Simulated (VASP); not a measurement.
# NaHg2 (P6/mmm) in VASP: notebook

Runs on NaHg2. Level: r2SCAN. Tasks: single point.

Program: VASP 6.6.1. These are calculated values, not measurements. Logs are shortened: lines on timing, memory, paths and dates and some standing lists are left out, and cuts for length are marked.

## (1) The cell of the first run

The structure is hexagonal, space group P6/mmm (No. 191). The conventional cell has a = 5.129 Å, b = 5.129 Å, c = 3.287 Å, α = 90.00°, β = 90.00°, γ = 120.00°. Na (site symmetry 6/mmm) has 2 Na at 3.29 Å and 12 Hg at 3.39 Å within 4.3 Å. Hg (site symmetry -6m2) has 5 Hg at 2.96 to 3.29 Å and 6 Na at 3.39 Å within 3.9 Å.

## (2) Single point, r2SCAN (24.96 Å³/atom)

File POSCAR:

```
NaHg2
1.0
    5.1292641875      0.0000000000      0.0000000000
   -2.5646320938      4.4420730891      0.0000000000
    0.0000000000      0.0000000000      3.2868182304
Na Hg
1 2
Direct
    0.0000000000      0.0000000000      0.0000000000
    0.3333333333      0.6666666667      0.5000000000
    0.6666666667      0.3333333333      0.5000000000
```

File INCAR.step1:

```
  ALGO = Normal
  EDIFF = 1E-4
  ENCUT = 520
  GGA = PE
  ISMEAR = 0
  LASPH = True
  LCHARG = False
  LREAL = False
  LWAVE = True
  NBANDS = 22
  NELM = 100
  PREC = Accurate
  SIGMA = 0.1
```

File INCAR.step2:

```
  ALGO = Normal
  EDIFF = 1E-6
  ENCUT = 520
  ISIF = 2
  ISMEAR = 0
  ISTART = 1
  LASPH = True
  LCHARG = False
  LMIXTAU = True
  LREAL = False
  LWAVE = False
  METAGGA = R2SCAN
  NBANDS = 22
  NELM = 100
  PREC = Accurate
  SIGMA = 0.1
```

File KPOINTS:

```
k-points
0
Gamma
  12 12 14
```

Potentials or basis: VASP PAW PBE potentials, release 64 (Na_pv, Hg).

Launch:

```console
cat potpaw_PBE.64/Na_pv/POTCAR potpaw_PBE.64/Hg/POTCAR > POTCAR
cp INCAR.step1 INCAR
mpirun -np 1 vasp_std > vasp.out
cp INCAR.step2 INCAR
mpirun -np 1 vasp_std > vasp.out
```

OUTCAR:

```text
EDIFF = 1E-6
   ENCUT = 520
   ISIF = 2
   ISMEAR = 0
   ISTART = 1
   LASPH = True
   LREAL = False
   METAGGA = R2SCAN
   NELM = 100
   PREC = Accurate

 ion  position               nearest neighbor table
   1  0.000  0.000  0.000-
   2  0.333  0.667  0.500-   3 2.96   3 2.96   3 2.96
   3  0.667  0.333  0.500-   2 2.96   2 2.96   2 2.96

  LATTYP: Found a hexagonal cell.
 ALAT       =     5.1292641875
 C/A-ratio  =     0.6407972197

  Lattice vectors:

 A1 = (   5.1292641875,   0.0000000000,   0.0000000000)
 A2 = (  -2.5646320938,   4.4420730891,   0.0000000000)
 A3 = (   0.0000000000,   0.0000000000,   3.2868182304)

Analysis of symmetry for initial positions (statically):
=====================================================================
 Subroutine PRICEL returns:
 Original cell was already a primitive cell.

 Routine SETGRP: Setting up the symmetry group for a
 hexagonal supercell.

 Subroutine GETGRP returns: Found 24 space group operations
 (whereof 24 operations were pure point group operations)
 out of a pool of 24 trial point group operations.

The static configuration has the point symmetry D_6h.

Analysis of symmetry for dynamics (positions and initial velocities):
=====================================================================
 Subroutine PRICEL returns:
 Original cell was already a primitive cell.

 Routine SETGRP: Setting up the symmetry group for a
 hexagonal supercell.

 Subroutine GETGRP returns: Found 24 space group operations
 (whereof 24 operations were pure point group operations)
 out of a pool of 24 trial point group operations.

The dynamic configuration has the point symmetry D_6h.

 Subroutine INISYM returns: Found 24 space group operations
 (whereof 24 operations are pure point group operations),
 and found     1 'primitive' translations

----------------------------------------------------------------------------------------

                                     Primitive cell

  volume of cell :      74.8887

  direct lattice vectors                    reciprocal lattice vectors
     5.129264187  0.000000000  0.000000000     0.194959738  0.112560057  0.000000000
    -2.564632094  4.442073089  0.000000000     0.000000000  0.225120114  0.000000000
     0.000000000  0.000000000  3.286818230     0.000000000  0.000000000  0.304245605

  length of vectors
     5.129264187  5.129264188  3.286818230     0.225120114  0.225120114  0.304245605

  position of ions in fractional coordinates (direct lattice)
     0.000000000  0.000000000  0.000000000
     0.333333333  0.666666667  0.500000000
     0.666666667  0.333333333  0.500000000

  ion indices of the primitive-cell ions
   primitive index   ion index
                 1           1
                 2           2
                 3           3

----------------------------------------------------------------------------------------

 KPOINTS: k-points

Automatic generation of k-mesh.
 Grid dimensions read from file:
 generate k-points for:   12   12   14

 Generating k-lattice:

  Cartesian coordinates                     Fractional coordinates (reciprocal lattice)
     0.016246645  0.009380005  0.000000000     0.083333333 -0.000000000  0.000000000
     0.000000000  0.018760009  0.000000000     0.000000000  0.083333333  0.000000000
     0.000000000  0.000000000  0.021731829     0.000000000  0.000000000  0.071428571

  Length of vectors
     0.018760009  0.018760009  0.021731829

  Shift w.r.t. Gamma in fractional coordinates (k-lattice)
     0.000000000  0.000000000  0.000000000

 Subroutine IBZKPT returns following result:
 ===========================================

 Found    152 irreducible k-points:

 Following reciprocal coordinates:
            Coordinates               Weight
  0.000000  0.000000  0.000000      1.000000
  0.083333  0.000000  0.000000      6.000000
  0.166667  0.000000  0.000000      6.000000
  0.250000  0.000000  0.000000      6.000000
  0.333333  0.000000  0.000000      6.000000
  0.416667  0.000000  0.000000      6.000000
[... 16 lines left out ...]
  0.250000  0.000000  0.071429     12.000000
  0.333333  0.000000  0.071429     12.000000
 [... further k-points ...]
   k-points           NKPTS =    152   k-points in BZ     NKDIM =    152   number of bands    NBANDS=     22
   number of dos      NEDOS =    301   number of ions     NIONS =      3
   total plane-waves  NPLWV =  38400
   dimension x,y,z NGX =    40 NGY =   40 NGZ =   24
   dimension x,y,z NGXF=    80 NGYF=   80 NGZF=   48
   ions per type =               1   2
   NGX,Y,Z   is equivalent  to a cutoff of  12.96, 12.96, 12.14 a.u.
   NGXF,Y,Z  is equivalent  to a cutoff of  25.93, 25.93, 24.28 a.u.
 SYSTEM =  unknown system
   PREC   = accura    normal or accurate (medium, high low for compatibility)
   ISTART =      1    job   : 0-new  1-cont  2-samecut
   ICHARG =      0    charge: 1-file 2-atom 10-const
   ISPIN  =      1    spin polarized calculation?
   LNONCOLLINEAR =      F non collinear calculations
   LSORBIT =      F    spin-orbit coupling
   LASPH  =      T    aspherical Exc in radial PAW
   ENCUT  =  520.0 eV  38.22 Ry    6.18 a.u.   9.54  9.54  6.11*2*pi/ulx,y,z
   NELM   =    100;   NELMIN=  2; NELMDL=  0     # of ELM steps
   EDIFF  = 0.1E-05   stopping-criterion for ELM
   LREAL  =      F    real-space projection
[... 7 lines left out ...]
   TEBEG  =    0.0;   TEEND  =   0.0 temperature during run
   PSTRESS=    0.0 pullay stress
   NELECT =      31.0000    total number of electrons
   NUPDOWN=      -1.0000    fix difference up-down
   EMIN   =  10.00;   EMAX   =-10.00  energy-range for DOS
   EFERMI =   0.00;   METHOD = LEGACY
   ISMEAR =     0;   SIGMA  =   0.10  broadening in eV -4-tet -1-fermi 0-gaus
   EFERMI_NEDOS =   21; number of points for ismear=-14 and -15
   IALGO  =     38    algorithm
   IMIX   =      4    mixing-type and parameters
     AMIX     =   0.40;   BMIX     =  1.00
     AMIX_MAG =   1.60;   BMIX_MAG =  1.00
  volume/ion in A,a.u.               =      24.96       168.46
  Fermi-wavevector in a.u.,A,eV,Ry     =   1.220085  2.305625 20.253717  1.488606
  Thomas-Fermi vector in A             =   2.355314
   LORBIT       =      0    0 simple, 1 ext, 2 COOP (PROOUT), +10 PAW based schemes
   METAGGA = R2SCAN    functional components
   LHFCALC =     F    Hartree Fock is set to
   AEXX    =    0.0000 exact exchange contribution
   IVDW    =     0    specifies the selected vdW correction
   LEPSILON=     F    determine dielectric tensor
   LRPA    =     F    only Hartree local field effects (RPA)
 non-spin polarized calculation
 Gauss-broadening in eV      SIGMA  =   0.10
  energy-cutoff  :      520.00
  volume of cell :       74.89
 maximum number of plane-waves:      2040
 NGX is ok and might be reduce to    40
   NGX = 19   NGY = 19   NGZ = 13

 number of electron      30.9999988 magnetization

 Free energy of the ion-electron system (eV)
  ---------------------------------------------------
  ext. energy  EPLUGINS =         0.00000000
  ---------------------------------------------------
  free energy    TOTEN  =      -103.08111992 eV

  energy without entropy =     -103.07636982  energy(sigma->0) =     -103.07874487

 E-fermi :   2.1613     XC(G=0): -10.1162

 val. band max:        2.1605747406   @ k =   0.1667   0.0833   0.0000
 cond. band min:       2.1615003555   @ k =   0.2500   0.1667   0.2857
 fundamental gap:      0.0009256149
 Fermi energy:         2.1612534938

 k-point     1 :       0.0000    0.0000    0.0000
  band No.  band energies     occupation
      1     -23.6710      2.00000
      2     -23.6646      2.00000
      3     -23.6644      2.00000
      4      -6.2798      2.00000
      5      -5.9360      2.00000
      6      -5.5261      2.00000
[... 14 lines left out ...]
     21       9.7099      0.00000
     22      13.1764      0.00000

 k-point     2 :       0.0833    0.0000    0.0000
  band No.  band energies     occupation
      1     -23.6709      2.00000
      2     -23.6646      2.00000
      3     -23.6644      2.00000
      4      -6.2474      2.00000
      5      -5.9199      2.00000
      6      -5.5991      2.00000
[... 14 lines left out ...]
     21       9.7774      0.00000
     22      13.1860      0.00000

 k-point     3 :       0.1667    0.0000    0.0000
  band No.  band energies     occupation
      1     -23.6709      2.00000
      2     -23.6647      2.00000
      3     -23.6645      2.00000
      4      -6.1705      2.00000
      5      -5.8692      2.00000
      6      -5.7084      2.00000
[... 14 lines left out ...]
     21       9.9768      0.00000
     22      13.2071      0.00000

 k-point     4 :       0.2500    0.0000    0.0000
  band No.  band energies     occupation
      1     -23.6710      2.00000
      2     -23.6650      2.00000
      3     -23.6646      2.00000
      4      -6.0993      2.00000
      5      -5.8524      2.00000
      6      -5.8018      2.00000
[... 14 lines left out ...]
     21      10.2974      0.00000
     22      13.2051      0.00000

 k-point     5 :       0.3333    0.0000    0.0000
  band No.  band energies     occupation
      1     -23.6710      2.00000
      2     -23.6653      2.00000
      3     -23.6646      2.00000
      4      -6.0723      2.00000
      5      -5.9017      2.00000
      6      -5.8740      2.00000
[... 417 lines left out ...]
 k-point    22 :       0.1667    0.0000    0.0714
  band No.  band energies     occupation
      1     -23.6740      2.00000
      2     -23.6644      2.00000
      3     -23.6642      2.00000
      4      -6.1580      2.00000
      5      -5.7786      2.00000
      6      -5.7015      2.00000
[... 14 lines left out ...]
     21       9.0305      0.00000
     22      14.0499      0.00000

 k-point    23 :       0.2500    0.0000    0.0714
  band No.  band energies     occupation
      1     -23.6740      2.00000
      2     -23.6646      2.00000
      3     -23.6642      2.00000
      4      -6.0893      2.00000
      5      -5.8255      2.00000
      6      -5.7979      2.00000
[... 14 lines left out ...]
     21       9.6282      0.00000
     22      13.5935      0.00000

 k-point    24 :       0.3333    0.0000    0.0714
  band No.  band energies     occupation
      1     -23.6740      2.00000
      2     -23.6649      2.00000
      3     -23.6643      2.00000
      4      -6.0638      2.00000
      5      -5.8782      2.00000
      6      -5.8699      2.00000
[... 14 lines left out ...]
     21      10.9597      0.00000
     22      12.8629      0.00000

 [... further k-points ...]

------------------------ aborting loop because EDIFF is reached ----------------------------------------

  FORCE on cell =-STRESS in cart. coord.  units (eV):
  Direction    XX          YY          ZZ          XY          YZ          ZX
  --------------------------------------------------------------------------------------
  -------------------------------------------------------------------------------------
  Total       -0.2699786     -0.2699786     -0.3246381      0.0000000     -0.0000000      0.0000000
  in kB       -5.7759503     -5.7759503     -6.9453424      0.0000000     -0.0000000      0.0000000
  external PRESSURE =      -6.1657476 kB  Pullay stress =       0.0000000 kB

 VOLUME and BASIS-vectors are now :
 -----------------------------------------------------------------------------
  energy-cutoff  :      520.00
  volume of cell :       74.89
      direct lattice vectors                 reciprocal lattice vectors
     5.129264187  0.000000000  0.000000000     0.194959738  0.112560057  0.000000000
    -2.564632094  4.442073089  0.000000000     0.000000000  0.225120114  0.000000000
     0.000000000  0.000000000  3.286818230     0.000000000  0.000000000  0.304245605

 POSITION                                       TOTAL-FORCE (eV/Angst)
 -----------------------------------------------------------------------------------
      0.00000      0.00000      0.00000         0.000000      0.000000      0.000000
     -0.00000      2.96138      1.64341         0.000000      0.000000     -0.000000
      2.56463      1.48069      1.64341        -0.000000      0.000000      0.000000
 -----------------------------------------------------------------------------------
    total drift:                                0.000000     -0.000000      0.000000

  FREE ENERGIE OF THE ION-ELECTRON SYSTEM (eV)
  ---------------------------------------------------
  free  energy   TOTEN  =      -103.0811199208 eV

  energy  without entropy=     -103.0763698246  energy(sigma->0) =     -103.07874487
```

Run time: 18 min. Hardware: 1 thread of Oxide Virtual Turin-like, shared host; peak memory 0.33 GiB.

What came out:

```
Free energy            : -103.0811 eV
Pressure               : -0.6 GPa
Band gap on the k mesh : zero (an odd number of electrons rules out a gap without spin polarisation)
```

Caveat: the PAW data sets were made with another functional, which shifts forces and pressure a little; spin-orbit coupling is left out, which moves the levels of the heavy elements.

## (3) Single point, r2SCAN (25.69 Å³/atom)

This run uses another cell than the first one, of 25.69 Å³/atom.

File POSCAR:

```
NaHg2
1.0
    5.1785870612      0.0000000000      0.0000000000
   -2.5892935306      4.4847879507      0.0000000000
    0.0000000000      0.0000000000      3.3184241907
Na Hg
1 2
Direct
    0.0000000000      0.0000000000      0.0000000000
    0.3333333333      0.6666666667      0.5000000000
    0.6666666667      0.3333333333      0.5000000000
```

File INCAR.step1:

```
SYSTEM = NaHg2
PREC = Accurate
ENCUT = 520
ISMEAR = 0
SIGMA = 0.1
LREAL = .False.
LASPH = .True.
NELM = 100
NBANDS = 22
GGA = PE
ALGO = Normal
EDIFF = 1E-4
LWAVE = .True.
LCHARG = .False.
```

File INCAR.step2:

```
SYSTEM = NaHg2
PREC = Accurate
ENCUT = 520
EDIFF = 1E-6
ISMEAR = 0
SIGMA = 0.1
LREAL = .False.
LASPH = .True.
NELM = 100
ALGO = Normal
ISIF = 2
LWAVE = .False.
LCHARG = .False.
METAGGA = R2SCAN
LMIXTAU = .True.
NBANDS = 22
ISTART = 1
```

File KPOINTS:

```
regular mesh
0
Gamma
  12 12 14
  0 0 0
```

Potentials or basis: VASP PAW PBE potentials, release 64 (Na_pv, Hg).

Launch:

```console
cat potpaw_PBE.64/Na_pv/POTCAR potpaw_PBE.64/Hg/POTCAR > POTCAR
cp INCAR.step1 INCAR
mpirun -np 1 vasp_std > vasp.out
cp INCAR.step2 INCAR
mpirun -np 1 vasp_std > vasp.out
```

OUTCAR:

```text
SYSTEM = NaHg2
   PREC = Accurate
   ENCUT = 520
   EDIFF = 1E-6
   ISMEAR = 0
   LREAL = .False.
   LASPH = .True.
   NELM = 100
   ISIF = 2
   METAGGA = R2SCAN
   ISTART = 1

 ion  position               nearest neighbor table
   1  0.000  0.000  0.000-
   2  0.333  0.667  0.500-   3 2.99   3 2.99   3 2.99
   3  0.667  0.333  0.500-   2 2.99   2 2.99   2 2.99

  LATTYP: Found a hexagonal cell.
 ALAT       =     5.1785870612
 C/A-ratio  =     0.6407972197

  Lattice vectors:
[... 792 lines left out ...]

  FORCE on cell =-STRESS in cart. coord.  units (eV):
  Direction    XX          YY          ZZ          XY          YZ          ZX
  --------------------------------------------------------------------------------------
  -------------------------------------------------------------------------------------
  Total       -0.6141925     -0.6141925     -0.5966816      0.0000000      0.0000000      0.0000000
  in kB      -12.7682095    -12.7682095    -12.4041812      0.0000000      0.0000000      0.0000000
  external PRESSURE =     -12.6468667 kB  Pullay stress =       0.0000000 kB

 VOLUME and BASIS-vectors are now :
 -----------------------------------------------------------------------------
  energy-cutoff  :      520.00
  volume of cell :       77.07
      direct lattice vectors                 reciprocal lattice vectors
     5.178587061  0.000000000  0.000000000     0.193102865  0.111487991  0.000000000
    -2.589293531  4.484787951  0.000000000     0.000000000  0.222975983  0.000000000
     0.000000000  0.000000000  3.318424191     0.000000000  0.000000000  0.301347851

 POSITION                                       TOTAL-FORCE (eV/Angst)
 -----------------------------------------------------------------------------------
      0.00000      0.00000      0.00000        -0.000000      0.000000      0.000000
     -0.00000      2.98986      1.65921         0.000000     -0.000000      0.000000
      2.58929      1.49493      1.65921        -0.000000      0.000000      0.000000
 -----------------------------------------------------------------------------------
    total drift:                                0.000000     -0.000000      0.000000

  FREE ENERGIE OF THE ION-ELECTRON SYSTEM (eV)
  ---------------------------------------------------
  free  energy   TOTEN  =      -103.0677786028 eV

  energy  without entropy=     -103.0629254588  energy(sigma->0) =     -103.06535203
```

OUTCAR.step1:

```text
SYSTEM = NaHg2
   PREC = Accurate
   ENCUT = 520
   ISMEAR = 0
   LREAL = .False.
   LASPH = .True.
[... 826 lines left out ...]
      0.00000      0.00000      0.00000         0.000000      0.000000      0.000000
     -0.00000      2.98986      1.65921        -0.000000      0.000000     -0.000000
      2.58929      1.49493      1.65921         0.000000      0.000000      0.000000
 -----------------------------------------------------------------------------------
    total drift:                                0.000000     -0.000000      0.000000

  FREE ENERGIE OF THE ION-ELECTRON SYSTEM (eV)
  ---------------------------------------------------
  free  energy   TOTEN  =        -2.3962928132 eV

  energy  without entropy=       -2.3910651276  energy(sigma->0) =       -2.39367897
```

OSZICAR.step1:

```text
N       E                     dE             d eps       ncg     rms          rms(c)
DAV:   1     0.269024218980E+03    0.26902E+03   -0.15094E+04  6760   0.142E+03
DAV:   2     0.833994479826E+01   -0.26068E+03   -0.24448E+03  6826   0.397E+02
DAV:   3    -0.243466712723E+01   -0.10775E+02   -0.10664E+02  7992   0.876E+01
DAV:   4    -0.253594333657E+01   -0.10128E+00   -0.10124E+00  7144   0.834E+00
DAV:   5    -0.253716841507E+01   -0.12251E-02   -0.12251E-02  7960   0.862E-01    0.340E+00
DAV:   6    -0.240313118907E+01    0.13404E+00   -0.36137E-01  7678   0.542E+00    0.281E+00
DAV:   7    -0.239676846399E+01    0.63627E-02   -0.29364E-02  7216   0.122E+00    0.166E+00
DAV:   8    -0.239625626674E+01    0.51220E-03   -0.32016E-03  7468   0.547E-01    0.805E-02
DAV:   9    -0.239629281315E+01   -0.36546E-04   -0.22192E-04  6306   0.141E-01
   1 F= -.23962928E+01 E0= -.23936790E+01  d E =-.522769E-02
```

Wall time 15 min (1 thread of Oxide Virtual Turin-like, shared host); peak memory 0.34 GiB.

What came out:

| Property | Result |
| --- | --- |
| Free energy | -103.0678 eV |
| Pressure | -1.3 GPa |
| Band gap on the k mesh | zero (an odd number of electrons rules out a gap without spin polarisation) |

Levels at points of the mesh, in eV from the Fermi level:
| k point | band 12 | band 13 | band 14 | band 15 | band 16 | band 17 | band 18 | band 19 |
| --- | --- | --- | --- | --- | --- | --- | --- | --- |
| (0.00, 0.00, 0.00) | -7.28 | -6.78 | -6.78 | -0.55 | 1.22 | 1.22 | 3.64 | 3.64 |
| (0.50, 0.00, 0.00) | -6.72 | -6.72 | -5.70 | -5.06 | -0.56 | 0.95 | 7.63 | 8.12 |
| (0.00, 0.00, 0.50) | -7.16 | -6.33 | -4.31 | -1.91 | 2.21 | 3.87 | 3.87 | 4.07 |
| (0.50, 0.00, 0.50) | -6.59 | -6.43 | -3.21 | -2.30 | -0.23 | 1.25 | 1.79 | 3.52 |

Caveat: the PAW data sets were made with another functional, which shifts forces and pressure a little; spin-orbit coupling is left out, which moves the levels of the heavy elements.
